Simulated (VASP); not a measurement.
# LiHPd (P4/mmm) in VASP: notebook

The runs below take LiHPd through single point, with r2SCAN.

Everything below comes from runs of VASP 6.6.1. Logs are shortened: lines on timing, memory, paths and dates and some standing lists are left out, and cuts for length are marked.

## 1. The cell of the first run

The structure is tetragonal, space group P4/mmm (No. 123). The conventional cell has a = 2.779 Å, b = 2.779 Å, c = 3.904 Å, α = 90.00°, β = 90.00°, γ = 90.00°. Li (site symmetry 4/mmm) has 2 H at 1.95 Å within 2.6 Å. Within 2.6 Å of H (site symmetry 4/mmm) lie 2 Li at 1.95 Å and 4 Pd at 1.97 Å. Pd (site symmetry 4/mmm) has 4 H at 1.97 Å within 2.6 Å.

## 2. Single point, r2SCAN

POSCAR

```
LiHPd
1.0
    2.7794667000      0.0000000000      0.0000000000
    0.0000000000      2.7794667000      0.0000000000
    0.0000000000      0.0000000000      3.9043154300
Li H Pd
1 1 1
Direct
    0.5000000000      0.5000000000      0.5000000000
    0.5000000000      0.5000000000      0.0000000000
    0.0000000000      0.0000000000      0.0000000000
```

INCAR.step1

```
SYSTEM = LiHPd
PREC = Accurate
ENCUT = 830
ISMEAR = 0
SIGMA = 0.1
LREAL = .FALSE.
LASPH = .TRUE.
NELM = 120
NBANDS = 18
GGA = PE
ALGO = Normal
EDIFF = 1E-5
LWAVE = .TRUE.
LCHARG = .FALSE.
GGA_COMPAT = .FALSE.
```

INCAR.step2

```
SYSTEM = LiHPd
PREC = Accurate
ENCUT = 830
EDIFF = 1E-6
ISMEAR = 0
SIGMA = 0.1
LREAL = .FALSE.
LASPH = .TRUE.
NELM = 120
ALGO = Normal
ISIF = 2
LWAVE = .FALSE.
LCHARG = .FALSE.
METAGGA = R2SCAN
LMIXTAU = .TRUE.
NBANDS = 18
ISTART = 1
GGA_COMPAT = .FALSE.
```

KPOINTS

```
regular mesh
0
G
  14 14 10
  0 0 0
```

Potentials or basis: VASP PAW PBE potentials, release 64 (Li_sv, H, Pd_sv_GW).

The run is started by

```bash
$ cat potpaw_PBE.64/Li_sv/POTCAR potpaw_PBE.64/H/POTCAR potpaw_PBE.64/Pd_sv_GW/POTCAR > POTCAR
$ cp INCAR.step1 INCAR
$ mpirun -np 1 vasp_std > vasp.out
$ cp INCAR.step2 INCAR
$ mpirun -np 1 vasp_std > vasp.out
```

OUTCAR:

```text
SYSTEM = LiHPd
   PREC = Accurate
   ENCUT = 830
   EDIFF = 1E-6
   ISMEAR = 0
   LREAL = .FALSE.
   LASPH = .TRUE.
   NELM = 120
   ISIF = 2
   METAGGA = R2SCAN
   ISTART = 1

 ion  position               nearest neighbor table
   1  0.500  0.500  0.500-
   2  0.500  0.500  0.000-
   3  0.000  0.000  0.000-

  LATTYP: Found a simple tetragonal cell.
 ALAT       =     2.7794667000
 C/A-ratio  =     1.4046994807

  Lattice vectors:

 A1 = (   2.7794667000,   0.0000000000,   0.0000000000)
 A2 = (   0.0000000000,   2.7794667000,   0.0000000000)
 A3 = (   0.0000000000,   0.0000000000,   3.9043154300)

Analysis of symmetry for initial positions (statically):
=====================================================================
 Subroutine PRICEL returns:
 Original cell was already a primitive cell.

 Routine SETGRP: Setting up the symmetry group for a
 simple tetragonal supercell.

 Subroutine GETGRP returns: Found 16 space group operations
 (whereof 16 operations were pure point group operations)
 out of a pool of 16 trial point group operations.

The static configuration has the point symmetry D_4h.

Analysis of symmetry for dynamics (positions and initial velocities):
=====================================================================
 Subroutine PRICEL returns:
 Original cell was already a primitive cell.

 Routine SETGRP: Setting up the symmetry group for a
 simple tetragonal supercell.

 Subroutine GETGRP returns: Found 16 space group operations
 (whereof 16 operations were pure point group operations)
 out of a pool of 16 trial point group operations.

The dynamic configuration has the point symmetry D_4h.

 Subroutine INISYM returns: Found 16 space group operations
 (whereof 16 operations are pure point group operations),
 and found     1 'primitive' translations

----------------------------------------------------------------------------------------

                                     Primitive cell

  volume of cell :      30.1625

  direct lattice vectors                    reciprocal lattice vectors
     2.779466700  0.000000000  0.000000000     0.359781249  0.000000000  0.000000000
     0.000000000  2.779466700  0.000000000     0.000000000  0.359781249  0.000000000
     0.000000000  0.000000000  3.904315430     0.000000000  0.000000000  0.256126847

  length of vectors
     2.779466700  2.779466700  3.904315430     0.359781249  0.359781249  0.256126847

  position of ions in fractional coordinates (direct lattice)
     0.500000000  0.500000000  0.500000000
     0.500000000  0.500000000  0.000000000
     0.000000000  0.000000000  0.000000000

  ion indices of the primitive-cell ions
   primitive index   ion index
                 1           1
                 2           2
                 3           3

----------------------------------------------------------------------------------------

 KPOINTS: regular mesh

Automatic generation of k-mesh.
 Grid dimensions read from file:
 generate k-points for:   14   14   10

 Generating k-lattice:

  Cartesian coordinates                     Fractional coordinates (reciprocal lattice)
     0.025698661  0.000000000  0.000000000     0.071428571  0.000000000  0.000000000
     0.000000000  0.025698661  0.000000000     0.000000000  0.071428571  0.000000000
     0.000000000  0.000000000  0.025612685     0.000000000  0.000000000  0.100000000

  Length of vectors
     0.025698661  0.025698661  0.025612685

  Shift w.r.t. Gamma in fractional coordinates (k-lattice)
     0.000000000  0.000000000  0.000000000

 Subroutine IBZKPT returns following result:
 ===========================================

 Found    216 irreducible k-points:

 Following reciprocal coordinates:
            Coordinates               Weight
  0.000000  0.000000  0.000000      1.000000
  0.071429  0.000000  0.000000      4.000000
  0.142857  0.000000  0.000000      4.000000
  0.214286  0.000000  0.000000      4.000000
  0.285714  0.000000  0.000000      4.000000
  0.357143  0.000000  0.000000      4.000000
[... 16 lines left out ...]
  0.285714  0.214286  0.000000      8.000000
  0.357143  0.214286  0.000000      8.000000
 [... further k-points ...]
   k-points           NKPTS =    216   k-points in BZ     NKDIM =    216   number of bands    NBANDS=     18
   number of dos      NEDOS =    301   number of ions     NIONS =      3
   total plane-waves  NPLWV =  31360
   dimension x,y,z NGX =    28 NGY =   28 NGZ =   40
   dimension x,y,z NGXF=    56 NGYF=   56 NGZF=   80
   ions per type =               1   1   1
   NGX,Y,Z   is equivalent  to a cutoff of  16.75, 16.75, 17.03 a.u.
   NGXF,Y,Z  is equivalent  to a cutoff of  33.49, 33.49, 34.06 a.u.
 SYSTEM =  LiHPd
   PREC   = accura    normal or accurate (medium, high low for compatibility)
   ISTART =      1    job   : 0-new  1-cont  2-samecut
   ICHARG =      0    charge: 1-file 2-atom 10-const
   ISPIN  =      1    spin polarized calculation?
   LNONCOLLINEAR =      F non collinear calculations
   LSORBIT =      F    spin-orbit coupling
   LASPH  =      T    aspherical Exc in radial PAW
   ENCUT  =  830.0 eV  61.00 Ry    7.81 a.u.   6.53  6.53  9.17*2*pi/ulx,y,z
   NELM   =    120;   NELMIN=  2; NELMDL=  0     # of ELM steps
   EDIFF  = 0.1E-05   stopping-criterion for ELM
   LREAL  =      F    real-space projection
   EDIFFG = 0.1E-04   stopping-criterion for IOM
   NSW    =      0    number of steps for IOM
   IBRION =     -1    ionic relax: 0-MD 1-quasi-New 2-CG
   NFREE  =      0    steps in history (QN), initial steepest desc. (CG)
   ISIF   =      2    stress and relaxation
   ISYM   =      2    0-nonsym 1-usesym 2-fastsym
   POTIM  = 0.5000    time-step for ionic-motion
   TEBEG  =    0.0;   TEEND  =   0.0 temperature during run
   PSTRESS=    0.0 pullay stress
   NELECT =      22.0000    total number of electrons
   NUPDOWN=      -1.0000    fix difference up-down
   EMIN   =  10.00;   EMAX   =-10.00  energy-range for DOS
   EFERMI =   0.00;   METHOD = LEGACY
   ISMEAR =     0;   SIGMA  =   0.10  broadening in eV -4-tet -1-fermi 0-gaus
   EFERMI_NEDOS =   21; number of points for ismear=-14 and -15
   IALGO  =     38    algorithm
   IMIX   =      4    mixing-type and parameters
     AMIX     =   0.40;   BMIX     =  1.00
     AMIX_MAG =   1.60;   BMIX_MAG =  1.00
  volume/ion in A,a.u.               =      10.05        67.85
  Fermi-wavevector in a.u.,A,eV,Ry     =   1.473646  2.784787 29.546846  2.171632
  Thomas-Fermi vector in A             =   2.588514
   LORBIT       =      0    0 simple, 1 ext, 2 COOP (PROOUT), +10 PAW based schemes
   METAGGA = R2SCAN    functional components
   LHFCALC =     F    Hartree Fock is set to
   AEXX    =    0.0000 exact exchange contribution
   IVDW    =     0    specifies the selected vdW correction
   LEPSILON=     F    determine dielectric tensor
   LRPA    =     F    only Hartree local field effects (RPA)
 non-spin polarized calculation
 Gauss-broadening in eV      SIGMA  =   0.10
  energy-cutoff  :      830.00
  volume of cell :       30.16
 maximum number of plane-waves:      1672
 NGX is ok and might be reduce to    28
   NGX = 13   NGY = 13   NGZ = 19

 number of electron      22.0000001 magnetization

 Free energy of the ion-electron system (eV)
  ---------------------------------------------------
  ext. energy  EPLUGINS =         0.00000000
  ---------------------------------------------------
  free energy    TOTEN  =       -28.55647503 eV

  energy without entropy =      -28.55402801  energy(sigma->0) =      -28.55525152

 E-fermi :   5.7593     XC(G=0): -11.7874

 val. band max:        5.7564156929   @ k =   0.3571   0.0000   0.4000
 cond. band min:       5.7790621247   @ k =   0.5000   0.2857   0.2000
 fundamental gap:      0.0226464318
 Fermi energy:         5.7593170761

 k-point     1 :       0.0000    0.0000    0.0000
  band No.  band energies     occupation
      1     -81.4804      2.00000
      2     -46.3261      2.00000
      3     -46.3224      2.00000
      4     -46.3224      2.00000
      5     -41.9708      2.00000
      6      -4.0410      2.00000
[... 10 lines left out ...]
     17      21.6013      0.00000
     18      25.4465      0.00000

 k-point     2 :       0.0714    0.0000    0.0000
  band No.  band energies     occupation
      1     -81.4795      2.00000
      2     -46.3334      2.00000
      3     -46.3250      2.00000
      4     -46.3214      2.00000
      5     -41.9699      2.00000
      6      -3.9243      2.00000
[... 10 lines left out ...]
     17      22.4443      0.00000
     18      25.0051      0.00000

 k-point     3 :       0.1429    0.0000    0.0000
  band No.  band energies     occupation
      1     -81.4770      2.00000
      2     -46.3644      2.00000
      3     -46.3221      2.00000
      4     -46.3187      2.00000
      5     -41.9672      2.00000
      6      -3.5818      2.00000
[... 10 lines left out ...]
     17      23.4831      0.00000
     18      24.3206      0.00000

 k-point     4 :       0.2143    0.0000    0.0000
  band No.  band energies     occupation
      1     -81.4733      2.00000
      2     -46.4090      2.00000
      3     -46.3179      2.00000
      4     -46.3148      2.00000
      5     -41.9633      2.00000
      6      -3.0362      2.00000
[... 375 lines left out ...]
      4     -46.3100      2.00000
      5     -41.9564      2.00000
      6      -2.3936      2.00000
[... 10 lines left out ...]
     17      21.0317      0.00000
     18      21.8656      0.00000

 k-point    23 :       0.2857    0.2143    0.0000
  band No.  band energies     occupation
      1     -81.4623      2.00000
      2     -46.4485      2.00000
      3     -46.3947      2.00000
      4     -46.3054      2.00000
      5     -41.9524      2.00000
      6      -2.0503      2.00000
[... 10 lines left out ...]
     17      19.8215      0.00000
     18      21.3419      0.00000

 k-point    24 :       0.3571    0.2143    0.0000
  band No.  band energies     occupation
      1     -81.4587      2.00000
      2     -46.4918      2.00000
      3     -46.3901      2.00000
      4     -46.3013      2.00000
      5     -41.9489      2.00000
      6      -1.7694      2.00000
[... 10 lines left out ...]
     17      18.9574      0.00000
     18      20.6991      0.00000

 [... further k-points ...]

------------------------ aborting loop because EDIFF is reached ----------------------------------------

  FORCE on cell =-STRESS in cart. coord.  units (eV):
  Direction    XX          YY          ZZ          XY          YZ          ZX
  --------------------------------------------------------------------------------------
  -------------------------------------------------------------------------------------
  Total       -0.1301519     -0.1301519     -0.0746250      0.0000000      0.0000000      0.0000000
  in kB       -6.9134272     -6.9134272     -3.9639398      0.0000000      0.0000000      0.0000000
  external PRESSURE =      -5.9302647 kB  Pullay stress =       0.0000000 kB

 VOLUME and BASIS-vectors are now :
 -----------------------------------------------------------------------------
  energy-cutoff  :      830.00
  volume of cell :       30.16
      direct lattice vectors                 reciprocal lattice vectors
     2.779466700  0.000000000  0.000000000     0.359781249  0.000000000  0.000000000
     0.000000000  2.779466700  0.000000000     0.000000000  0.359781249  0.000000000
     0.000000000  0.000000000  3.904315430     0.000000000  0.000000000  0.256126847

 POSITION                                       TOTAL-FORCE (eV/Angst)
 -----------------------------------------------------------------------------------
      1.38973      1.38973      1.95216         0.000000      0.000000      0.000000
      1.38973      1.38973      0.00000         0.000000      0.000000      0.000000
      0.00000      0.00000      0.00000         0.000000      0.000000      0.000000
 -----------------------------------------------------------------------------------
    total drift:                               -0.000000      0.000000     -0.000000

  FREE ENERGIE OF THE ION-ELECTRON SYSTEM (eV)
  ---------------------------------------------------
  free  energy   TOTEN  =       -28.5564750312 eV

  energy  without entropy=      -28.5540280104  energy(sigma->0) =      -28.55525152
```

Wall time 18 min (1 thread of Intel Xeon Platinum 8259CL at 2.50GHz (Skylake/Cascade Lake), shared host); peak memory 0.43 GiB.

Results:

- Free energy: -28.5565 eV
- Pressure: -0.6 GPa
- Band gap on the k mesh: zero (bands 11 and 12 overlap by 6.29 eV)

Stress tensor (GPa, compression positive):
```
-0.69  0.00  0.00
 0.00 -0.69  0.00
 0.00  0.00 -0.40
```

Caveat: the PAW data sets were made with another functional, which shifts forces and pressure a little.

[end of part 1 of 2]
